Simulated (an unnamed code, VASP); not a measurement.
**SnGeTeSe: VASP beside the unnamed code**

Aim: how closely do two programs agree when they are given the same cell, functional and k mesh? The structure shown is the end of the unnamed-code relaxation below.

Main program and level: unnamed code; plane waves, with VASP 6.6.1 beside it; revPBE.

### 1. The structure

The cell holds 4 atoms: 1 Te, 1 Sn, 1 Se and 1 Ge. Cell: a = 4.559 Å, b = 4.285 Å, c = 29.808 Å, α = 90.0°, β = 90.0°, γ = 90.0°. As first built, before any earlier steps moved the atoms or strained the cell (in the runner's words): the Se of the upper face replaced by Te in a single layer of SnGeSe2. Vacuum lies along c. The height across the vacuum is the one that the program set for its solve, not the one typed.

### 2. The unnamed code: relaxation, revPBE

The unnamed code runs on its default PAW (the set named soft_2) files.

This run makes the geometry at which the two programs are then compared.

input.yaml reads:

```yaml
crystal:
  lattice:
    - [4.82888196, 0.0, 0.0]
    - [0.0, 4.08818351, 0.0]
    - [0.0, 0.0, 18.90971978]
  atoms:
    - { symbol: Te, position: [0.13241914, 0.0, 0.56940869] }
    - { symbol: Sn, position: [0.0, 0.0, 0.42056509] }
    - { symbol: Se, position: [0.6019789, 0.5, 0.44401883] }
    - { symbol: Ge, position: [0.48898564, 0.5, 0.57943491] }
  periodic: [true, true, false]
kpoints:
  mp_grid: { grid: [5, 6, 1] }
scf:
  occupations: { method: fermi_dirac, width: 0.05 }
hamiltonian:
  xc: revpbe
output:
  forces: true
  stress: true
  write_density: true
  write_potential: true
  elf: true
  volumetric_format: npy
relax:
  f_tol: 0.02
  max_steps: 50
  cell: {}
```

Command:

```console
$ dft run input.yaml --threads 1 --pin off --max-ram 4096MiB --backend cpu --events-out ev --progress --plain --runs-dir out
```

Numbers of over 12 decimals in the logs are rounded to 6 here.

Log:

```text
Warning: crystal.periodic: the lattice vector that does not repeat stood 0.000° off the slab's normal, 18.910 Å along it as the deck builds it. The run solves the slab on a vector along the normal, 29.808 Å long, with every atom where it was (on the deck's vector they left 15.91 Å outside them, and the widest stretch free of ions among them is 2.37 Å). A fractional position that the run reports is one of the run's ce [...]
crystal.periodic: the lattice vector that does not repeat stood 0.000° off the slab's normal, 18.910 Å along it as the deck builds it. The run solves the slab on a vector along the normal, 29.808 Å long, with every atom where it was (on the deck's vector they left 15.91 Å outside them, and the widest stretch free of ions among them is 2.37 Å). A fractional position that the run reports is one of the run's cell, which [...]
Engine: dft, aarch64-unknown-linux-gnu
Pseudopotentials: kind: paw
Pseudopotential: Te, paw, valence charge 16, recommended cutoff 420 eV (normal), Te.paw
Pseudopotential: Sn, paw, valence charge 14, recommended cutoff 420 eV (normal), Sn.paw
Pseudopotential: Se, paw, valence charge 16, recommended cutoff 420 eV (normal), Se.paw
Pseudopotential: Ge, paw, valence charge 14, recommended cutoff 420 eV (normal), Ge.paw
Functional definition: revPBE
  parameter kappa = 1.245
  parameter beta = 0.066725
  exchange = pbe_x(kappa = kappa, mu = beta*pi^2/3)
  correlation = pbe_c(beta = beta)
Crystal: 4 atoms, lattice volume = 588.458 Å³
Basis set: ecut = 420 eV, 11475 PW (Γ), exchange–correlation on 72×60×400 points (8 copies of the dense FFT grid, shifted against one another)
Bands: 36, of which v1, the nominal top of the filled ones, is band 30 counted from 1 (29 counted from 0)
Symmetry: 2 space group operations
Space group: Pm (ITA 6), of the structure as read, at distance tolerance 8.4e-5 Å
k-points: 12 of 30 (time reversal used)
Non-local potential: Te, projectors of the file, l = 0: 2, l = 1: 2, l = 2: 2, l = 3: 2
Non-local potential: Sn, projectors of the file, l = 0: 2, l = 1: 2, l = 2: 2, l = 3: 2
Non-local potential: Se, projectors of the file, l = 0: 2, l = 1: 2, l = 2: 3, l = 3: 1
Non-local potential: Ge, projectors of the file, l = 0: 2, l = 1: 2, l = 2: 3, l = 3: 1
PAW form: soft (Blöchl's): semilocal exchange-correlation on the pseudo side does not see the compensation charge
PAW frozen core: Te, regenerated for the run's functional, and the local potential with it (the file was generated under x = pbe(κ = 0.804, μ = 0.219515), c = pbe(β = 0.066725))
PAW frozen core: Sn, regenerated for the run's functional, and the local potential with it (the file was generated under x = pbe(κ = 0.804, μ = 0.219515), c = pbe(β = 0.066725))
[...]
Basis set: ecut = 420 eV, 11407 PW (Γ), exchange–correlation on 64×60×400 points (8 copies of the dense FFT grid, shifted against one another)
Initial wavefunctions: pseudopotential atomic-orbital guess (no wavefunctions were taken with the density)
iter 1 solved again at ethr=9.80e-7 eV; its pass at ethr=3.10e-3 eV (dr2=5.88e-4 eV) is discarded
SCF iter   1: F=—  HF=-22789.999580 eV  |F-HF|=—  |Δ(HF+E_count)|=         —  Δρ=2.83e-4  dr2=2.47e-5  ethr=9.80e-7  ⟨swp⟩=5.8  Hψ=3878  notcnv=0
preconditioner: auto → Resta (q_TF=auto, 1.868 Å⁻¹)  ε∞=1.7  [insulator: Δε(μ)=1.049 eV  Ē_g=8.017 eV  σ=0.050 eV  W_gap=1.00  n_scr=60 (ndim 8)  ℏωp=6.9 eV  f_vac=0.765  D(μ)=0.00/eV (n_scr^D=0)  ε∞_Penn≈1.7  vacuum switching on, ρ_ref=4.7e-3 e/Å³]
SCF iter   2: F=—  HF=-22790.015339 eV  |F-HF|=—  |Δ(HF+E_count)|=   1.58e-2  Δρ=1.42e-4  dr2=5.52e-6  ethr=4.11e-8  ⟨swp⟩=3.7  Hψ=800  notcnv=0
SCF iter   3: F=—  HF=-22790.020957 eV  |F-HF|=—  |Δ(HF+E_count)|=   5.62e-3  Δρ=6.89e-5  dr2=2.54e-6  ethr=9.20e-9  ⟨swp⟩=3.8  Hψ=729  notcnv=0
SCF iter   4: F=—  HF=-22790.023035 eV  |F-HF|=—  |Δ(HF+E_count)|=   2.08e-3  Δρ=2.53e-5  dr2=8.88e-6  ethr=4.24e-9  ⟨swp⟩=3.1  Hψ=639  notcnv=0  recentre
SCF iter   5: F=—  HF=-22790.023249 eV  |F-HF|=—  |Δ(HF+E_count)|=   2.14e-4  Δρ=1.52e-5  dr2=1.79e-6  ethr=4.24e-9  ⟨swp⟩=2.6  Hψ=531  notcnv=0
SCF iter   6: F=—  HF=-22790.023426 eV  |F-HF|=—  |Δ(HF+E_count)|=   1.77e-4  Δρ=1.80e-6  dr2=1.42e-8  ethr=2.98e-9  ⟨swp⟩=2.7  Hψ=562  notcnv=0
SCF iter   7: F=—  HF=-22790.023428 eV  |F-HF|=—  |Δ(HF+E_count)|=   2.54e-6  Δρ=5.44e-7  dr2=2.81e-9  ethr=2.37e-11  ⟨swp⟩=3.4  Hψ=864  notcnv=0
SCF iter   8: F=—  HF=-22790.023429 eV  |F-HF|=—  |Δ(HF+E_count)|=   1.76e-7  Δρ=1.72e-7  dr2=1.74e-10  ethr=4.68e-12  ⟨swp⟩=2.6  Hψ=634  notcnv=0
SCF iter   9: F=—  HF=-22790.023429 eV  |F-HF|=—  |Δ(HF+E_count)|=   4.17e-8  Δρ=6.26e-8  dr2=3.70e-11  ethr=1.00e-12  ⟨swp⟩=3.2  Hψ=824  notcnv=0
SCF iter  10: F=-22790.023429 eV  HF=-22790.023429 eV  |F-HF|=3.97e-9  |Δ(HF+E_count)|=   5.32e-9  Δρ=2.78e-8  dr2=5.72e-12  ethr=1.00e-12  ⟨swp⟩=12.2  Hψ=2574  notcnv=0
SCF 11 converged in 10 iterations: F = -22790.023429 eV  dr2 = 5.72e-12
relax step  11: F+E_penalty+E_count = -22790.02342861 eV  Δ(F+E_penalty+E_count) = +3.766e-5 eV  max|allowed force component| = 6.509e-3 eV/Å  Δτ_max = 0.0000 Å  P = -0.004 N/m  Ω = 582.309 Å³  fix = [c, alpha, beta]  reactions: c +0.000 N/m; beta -0.000 N/m/rad  stress off target by 9.53e-3 N/m on what of the cell is left free  SCF on the basis re-selected at this cell (its energy is not comparable with the rows above)  (10 SCF iters)
basis re-selected at this cell: Δ(F+E_penalty+E_count) = +3.766e-5 eV, ΔP = -0.000 N/m vs the last step (what re-selecting the basis moved, of the pressure what is left beyond the Pulay correction that the steps carried, after the strain that the cell walked since its last selection, with what the two solves' SCF thresholds leave and, on support functions, any second-order correction that the steps lacked; it is no measure of the basis error at this ecutwfc). The dense FFT grid was sized anew with the basis: this SCF ran on 32×30×200 points, the steps before it on 36×30×200, so part of this shift can come from that change (see relax.cell in the input reference). [rest of the remark cut]
WARN: The output density's exchange-correlation potential varies sharply where the density is thin. Do not read a vacuum level from v_tot or v_xc, or from such a field of the output density. On a cell that repeats whose density bears no net charge and no dipole along the vacuum's axis use v_es (v_loc + v_h of the components); under efield.dipole_correction with no amplitude use v_es + v_field, which holds any externa [...]
SCF converged after 10 iterations
Free energy (F): -22790.023429 eV
Harris-Foulkes:  -22790.023429 eV  (|F-HF|=3.97e-9)
Internal energy: -22790.023424 eV  (E = F + TS)
E sigma→0 (E₀):  -22790.023426 eV
Entropy (-TS):   -0.000005 eV (-0.001 meV/atom)
Fermi energy:    -3.840552 eV
--- Per-component energies (eV) ---
  E_band       = -1659.808687
  E_kinetic    = 590.201970
  E_local      = -103702.547995  (includes V_loc(G=0)·N_el)
  E_nonlocal   = -527.664516
  E_hartree    = 51575.796971
  E_xc         = -686.049460
  E_vxc        = -359.455374  (∫ρ·V_xc dr)
  E_paw        = -12741.478198  (= ΣΔE_a)
  E_vpaw       = -811.936132  (= ΣTr[D̂ρ^β])
  E_aug_tail   = -0.000430  (compensation charges beyond the density's cutoff)
  E_ewald      = 42702.055016
  E_core_change = -0.336781  (= ΣΔE_core)
  E_smearing   = -0.000005  (= −TS)
  E_closure    = 0.000000  (closes the sum)
  Σ components = -22790.023429   (vs F -22790.023429, Δ=0.00e0)
--- Forces (eV/Å), atoms counted from 1 ---
  atom   1  Te     0.00410117    -0.00000000     0.00013839
  atom   2  Sn     0.00227509     0.00000000     0.00164713
  atom   3  Se    -0.00493324    -0.00000000    -0.00650876
  atom   4  Ge    -0.00144291     0.00000000     0.00472356
  max |Σ_I F_I| component: 3.17e-7 eV/Å
--- 2D stress c σ (N/m, compression-positive) ---
        0.000996      -0.000000       0.000000
       -0.000000      -0.009535      -0.000000
        0.000000      -0.000000       0.000000
  P = ½ c Tr σ = -0.0043 N/m
--- Band table (eV; the first three rows and the last of 12) ---
  k-point 0: bands = [... 26 lower, -7.2801, -5.9215, -5.9202, -5.0891, -2.8322, -1.6427, -1.1509, -0.6435, ... 2 higher]
  k-point 1: bands = [... 26 lower, -7.0043, -6.0015, -5.4606, -5.1776, -2.7693, -1.7443, -1.4092, -1.1561, ... 2 higher]
  k-point 2: bands = [... 26 lower, -6.5160, -5.8318, -5.4200, -4.8942, -3.0035, -2.6061, -2.3456, -1.8969, ... 2 higher]
  k-point 11: bands = [... 26 lower, -7.5400, -7.3333, -6.2633, -5.7291, -1.5705, -1.4495, -0.2112, -0.0505, ... 2 higher]
  the weakly bound empty levels are not read free of the cell's end (no_gap_told)
--- Relaxed structure (10 steps of the walk, 10 accepted, 1 SCFs on fresh bases) ---
  F+E_penalty+E_count = -22790.02342861 eV   max|allowed force component| = 6.509e-3 eV/Å   (the final SCF, on the basis selected at the relaxed cell)
  cell:  # Å, volume = 582.3089 Å³
    - [4.559125, 0.0, 0]
    - [0.0, 4.284832, 0.0]
    - [0, 0.0, 29.808368]
  atoms:
    - { symbol: Te, position: [0.107920, 0.0, 0.369802] }
    - { symbol: Sn, position: [0.00316396, 0.0, 0.272407] }
    - { symbol: Se, position: [0.585558, 0.5, 0.274949] }
    - { symbol: Ge, position: [0.526742, 0.5, 0.360114] }
```

The job ended after 4.9 min (1 thread of Arm Neoverse V1, shared host; peak memory 0.77 GiB).

### 3. VASP: single point, revPBE

The same cell, functional, mesh and smearing now go to VASP, with its own data sets.

Lines of VASP's logs that name or quote its potential files are left out.

INCAR reads:

```
SYSTEM = SnGeTeSe
PREC = Accurate
ENCUT = 410
EDIFF = 1E-06
NELM = 120
ISMEAR = -1
SIGMA = 0.05
LREAL = .FALSE.
ALGO = Normal
GGA = RE
NBANDS = 26
LORBIT = 11
LWAVE = .FALSE.
LCHARG = .FALSE.
ISIF = 2
LDIPOL = .TRUE.
IDIPOL = 3
DIPOL = 0.5 0.5 0.319
LVHAR = .TRUE.
LASPH = .TRUE.
GGA_COMPAT = .FALSE.
EFERMI = MIDGAP
NELMDL = -8
```

POSCAR reads:

```
SnGeTeSe
1.0
    4.5591246575      0.0000000000      0.0000000000
    0.0000000000      4.2848316612      0.0000000000
    0.0000000000      0.0000000000     29.8083675554
Te Sn Se Ge
1 1 1 1
Direct
    0.1079196866      0.0000000000      0.3698017701
    0.0031639594      0.0000000000      0.2724065096
    0.5855579876      0.5000000000      0.2749485897
    0.5267420464      0.5000000000      0.3601136866
```

KPOINTS reads:

```
Automatic mesh
0
Gamma
5 6 1
0 0 0
```

PAW data sets: Te, Sn_d, Se and Ge_d (PBE family, release 64).

Command:

```console
$ mpirun -np 1 vasp_std
```

Log:

```text
[banner, memory and clock lines left out]
running    1 mpi-ranks, on    1 nodes
 distrk:  each k-point on    1 cores,    1 groups
 distr:  one band on    1 cores,    1 groups

 POSCAR found type information on POSCAR TeSnSeGe
 POSCAR found :  4 types and       4 ions
|                                                                             |
|               ----> ADVICE to this user running VASP <----                  |
|                                                                             |
|     You enforced a specific xc type in the INCAR file but a different       |
|     [... a line on the potential file left out ...]
|     I HOPE YOU KNOW WHAT YOU ARE DOING!                                     |
|                                                                             |

 LDA part: xc-table for (Slater+PW92), standard interpolation
 POSCAR, INCAR and KPOINTS ok, starting setup
 FFT: planning ... GRIDC
 FFT: planning ... GRID_SOFT
 FFT: planning ... GRID
 WAVECAR not read
 entering main loop
       N       E                     dE             d eps       ncg     rms          rms(c)
DAV:   1     0.238075447655E+03    0.23808E+03   -0.15705E+04   808   0.109E+03
DAV:   2     0.164641395847E+02   -0.22161E+03   -0.21826E+03   752   0.242E+02
DAV:   3    -0.139763111889E+02   -0.30440E+02   -0.30291E+02   906   0.107E+02
DAV:   4    -0.150451085371E+02   -0.10688E+01   -0.10643E+01   760   0.235E+01
DAV:   5    -0.150824353827E+02   -0.37327E-01   -0.37315E-01   988   0.402E+00
DAV:   6    -0.150827753793E+02   -0.34000E-03   -0.33996E-03   888   0.357E-01
DAV:   7    -0.150827897276E+02   -0.14348E-04   -0.14348E-04   942   0.680E-02
DAV:   8    -0.150827903668E+02   -0.63917E-06   -0.63856E-06   872   0.130E-02    0.550E+00
DAV:   9    -0.148346364198E+02    0.24815E+00   -0.62939E-01   800   0.392E+00    0.355E+00
DAV:  10    -0.148294315611E+02    0.52049E-02   -0.28630E-01   846   0.222E+00    0.688E-01
DAV:  11    -0.148207529102E+02    0.86787E-02   -0.48280E-02   722   0.118E+00    0.322E-01
DAV:  12    -0.148196569089E+02    0.10960E-02   -0.43325E-03   768   0.342E-01    0.132E-01
DAV:  13    -0.148180348011E+02    0.16221E-02   -0.10752E-03   864   0.139E-01    0.717E-02
DAV:  14    -0.148166968252E+02    0.13380E-02   -0.80432E-04   758   0.868E-02    0.273E-02
[...]
DAV:  20    -0.148160977241E+02   -0.89042E-04   -0.42303E-06   628   0.462E-03    0.100E-03
DAV:  21    -0.148161293853E+02   -0.31661E-04   -0.10147E-06   608   0.284E-03    0.678E-04
DAV:  22    -0.148161564916E+02   -0.27106E-04   -0.10083E-06   544   0.230E-03    0.440E-04
DAV:  23    -0.148161642048E+02   -0.77132E-05   -0.12489E-07   568   0.964E-04    0.243E-04
DAV:  24    -0.148161757448E+02   -0.11540E-04   -0.63111E-07   490   0.156E-03    0.122E-04
DAV:  25    -0.148161776405E+02   -0.18958E-05   -0.44062E-08   574   0.591E-04    0.895E-05
DAV:  26    -0.148161789965E+02   -0.13560E-05   -0.20757E-08   478   0.416E-04    0.474E-05
DAV:  27    -0.148161793500E+02   -0.35347E-06   -0.36168E-09   464   0.243E-04
   1 F= -.14816179E+02 E0= -.14816177E+02  d E =-.474763E-05
```

Hardware: 1 MPI rank of Intel Xeon Platinum 8488C (Sapphire Rapids), shared host.

From OUTCAR (step 3):

```text
ion  position               nearest neighbor table
   1  0.108  0.000  0.370-   4 2.88   4 2.88   2 2.94
   2  0.003  0.000  0.272-   3 2.87   3 2.87   1 2.94
   3  0.586  0.500  0.275-   4 2.55   2 2.87   2 2.87
   4  0.527  0.500  0.360-   3 2.55   1 2.88   1 2.88

  LATTYP: Found a simple orthorhombic cell.
 ALAT       =     4.2848316612
 B/A-ratio  =     1.0640148827
 C/A-ratio  =     6.9567184693

 Subroutine GETGRP returns: Found  2 space group operations
 (whereof  2 operations were pure point group operations)

The static configuration has the point symmetry C_1h.

 Found     12 irreducible k-points:

   k-points           NKPTS =     12   k-points in BZ     NKDIM =     12   number of bands    NBANDS=     26

   dimension x,y,z NGX =    30 NGY =   28 NGZ =  200
   dimension x,y,z NGXF=    60 NGYF=   56 NGZF=  400

   ENCUT  =  410.0 eV  30.13 Ry    5.49 a.u.   7.53  7.07 49.21*2*pi/ulx,y,z

   NELECT =      40.0000    total number of electrons

 k-points in reciprocal lattice and weights: Automatic mesh
   0.00000000  0.00000000  0.00000000       0.033
   0.20000000  0.00000000  0.00000000       0.067
   0.40000000  0.00000000  0.00000000       0.067
   0.00000000  0.16666667  0.00000000       0.067
   0.20000000  0.16666667  0.00000000       0.133
   0.40000000  0.16666667  0.00000000       0.133
   0.00000000  0.33333333  0.00000000       0.067
   0.20000000  0.33333333  0.00000000       0.133
   0.40000000  0.33333333  0.00000000       0.133
   0.00000000  0.50000000  0.00000000       0.033
   0.20000000  0.50000000  0.00000000       0.067
   0.40000000  0.50000000  0.00000000       0.067

 dipolmoment           0.000000      0.000000      0.039507 electrons x Angstroem

 average (electrostatic) potential at core
       1 -96.6339       2-109.6703       3 -60.7825       4 -81.8616

 E-fermi :  -1.9934

 k-point     1 :       0.0000    0.0000    0.0000
  band No.  band energies     occupation
    ...
     16      -5.5424      2.00000
     17      -5.4342      2.00000
     18      -4.0730      2.00000
     19      -4.0693      2.00000
     20      -3.2335      2.00000
     21      -0.9860      0.00000
     22       0.1967      0.00000
     23       0.6888      0.00000
     24       1.2022      0.00000
     25       1.3657      0.00000
    ...

 k-point     2 :       0.2000    0.0000    0.0000
  band No.  band energies     occupation
    ...
     16      -5.2167      2.00000
     17      -4.9684      2.00000
     18      -3.9327      2.00000
     19      -3.4802      2.00000
     20      -3.3971      2.00000
     21      -0.8510      0.00000
     22      -0.2199      0.00000
     23       0.3010      0.00000
     24       0.3644      0.00000
     25       1.4040      0.00000
    ...

 k-point     3 :       0.4000    0.0000    0.0000
  band No.  band energies     occupation
    ...
     16      -4.7223      2.00000
     17      -4.4519      2.00000
     18      -3.7602      2.00000
     19      -3.5058      2.00000
     20      -2.5129      1.99994
     21      -1.4649      0.00005
     22      -0.6253      0.00000
     23      -0.5339      0.00000
     24      -0.2610      0.00000
     25       0.0668      0.00000
    ...

  Total       -0.0588520     -0.0654378     -0.0032544      0.0000000      0.0000000      0.0010348
  in kB       -0.1619267     -0.1800469     -0.0089542      0.0000000      0.0000000      0.0028473
  external PRESSURE =      -0.1169759 kB  Pullay stress =       0.0000000 kB

  energy-cutoff  :      410.00
  volume of cell :      582.31
      direct lattice vectors                 reciprocal lattice vectors
     4.559124657  0.000000000  0.000000000     0.219340350  0.000000000  0.000000000
     0.000000000  4.284831661  0.000000000     0.000000000  0.233381397  0.000000000
     0.000000000  0.000000000 29.808367555     0.000000000  0.000000000  0.033547627

 POSITION                                       TOTAL-FORCE (eV/Angst)
 -----------------------------------------------------------------------------------
      0.49202      0.00000     11.02319        -0.002834      0.000000      0.011622
      0.01442      0.00000      8.11999         0.010008      0.000000     -0.009852
      2.66963      2.14242      8.19577        -0.011887      0.000000     -0.016135
      2.40148      2.14242     10.73440         0.004713      0.000000      0.014365
 -----------------------------------------------------------------------------------
    total drift:                               -0.002505     -0.000000     -0.000925

  FREE ENERGIE OF THE ION-ELECTRON SYSTEM (eV)
  ---------------------------------------------------
  free  energy   TOTEN  =       -14.8161793500 eV

  energy  without entropy=      -14.8161746024  energy(sigma->0) =      -14.81617698

 vacuum level on the upper side and lower side of the slab         2.033         1.667

 total charge
# of ion       s       p       d       tot
------------------------------------------
    1        1.382   1.956   0.024   3.363
    2        1.369   0.721   9.974  12.064
    3        1.469   2.315   0.024   3.807
    4        1.327   0.780  10.005  12.112
--------------------------------------------------
tot          5.547   5.772  20.028  31.346

[... 3 further parts left out ...]
```

### 4. Differences

Known differences besides the potentials themselves: the unnamed code cuts the interaction across the vacuum, VASP repeats the sheet with a dipole correction (LDIPOL); the data sets hold 60 valence electrons in the unnamed code (on its default PAW (the set named soft_2) files) and 40 in VASP; the cutoff is 420 eV in the unnamed code and 410 eV in VASP; the unnamed code makes its cores anew for this functional, VASP keeps those of its PBE data sets. Total energies have different zeros and are not compared.

The two programs side by side:

| quantity | unnamed code | VASP | difference |
| --- | --- | --- | --- |
| gap on the k mesh (eV) | 1.050 | 1.048 | +0.002 |

The largest component of a force difference here is 12 meV/Å. A gap on the mesh is an upper bound, since the band edges may lie between its points. Where the cell holds vacuum, a pressure given here is an average over it and none of the material.

### 5. Outcome

```
difference in gap on the k mesh (single point, revPBE) : 0.0019 eV
r.m.s. force difference (single point, revPBE)         : 7.3 meV/Å
```

In words: The r.m.s. force difference is 7.3 meV/Å (single point, revPBE), within the 12 meV/Å picked in this series as the mark of a large difference. The data sets hold unlike numbers of valence electrons (60 in the unnamed code and 40 in VASP), so part of the differences may come from the potentials. How closely two codes agree says nothing of how well the functional describes the real material.

[Lines on the potential files, build, host, timing and source positions are cut from VASP's logs without a mark.]

[Logs are printed without paths, hosts, clocks, repeated set-up lines and the standing remarks that a program may print on its own settings, such as how far it seeks lower states.]

[Hosts, paths, dates, database ids (printed as entryN), source tags and the programs' standing remarks are cut or masked in the printed files.]

[VASP runs that did not converge can be left out without a line of their own.]
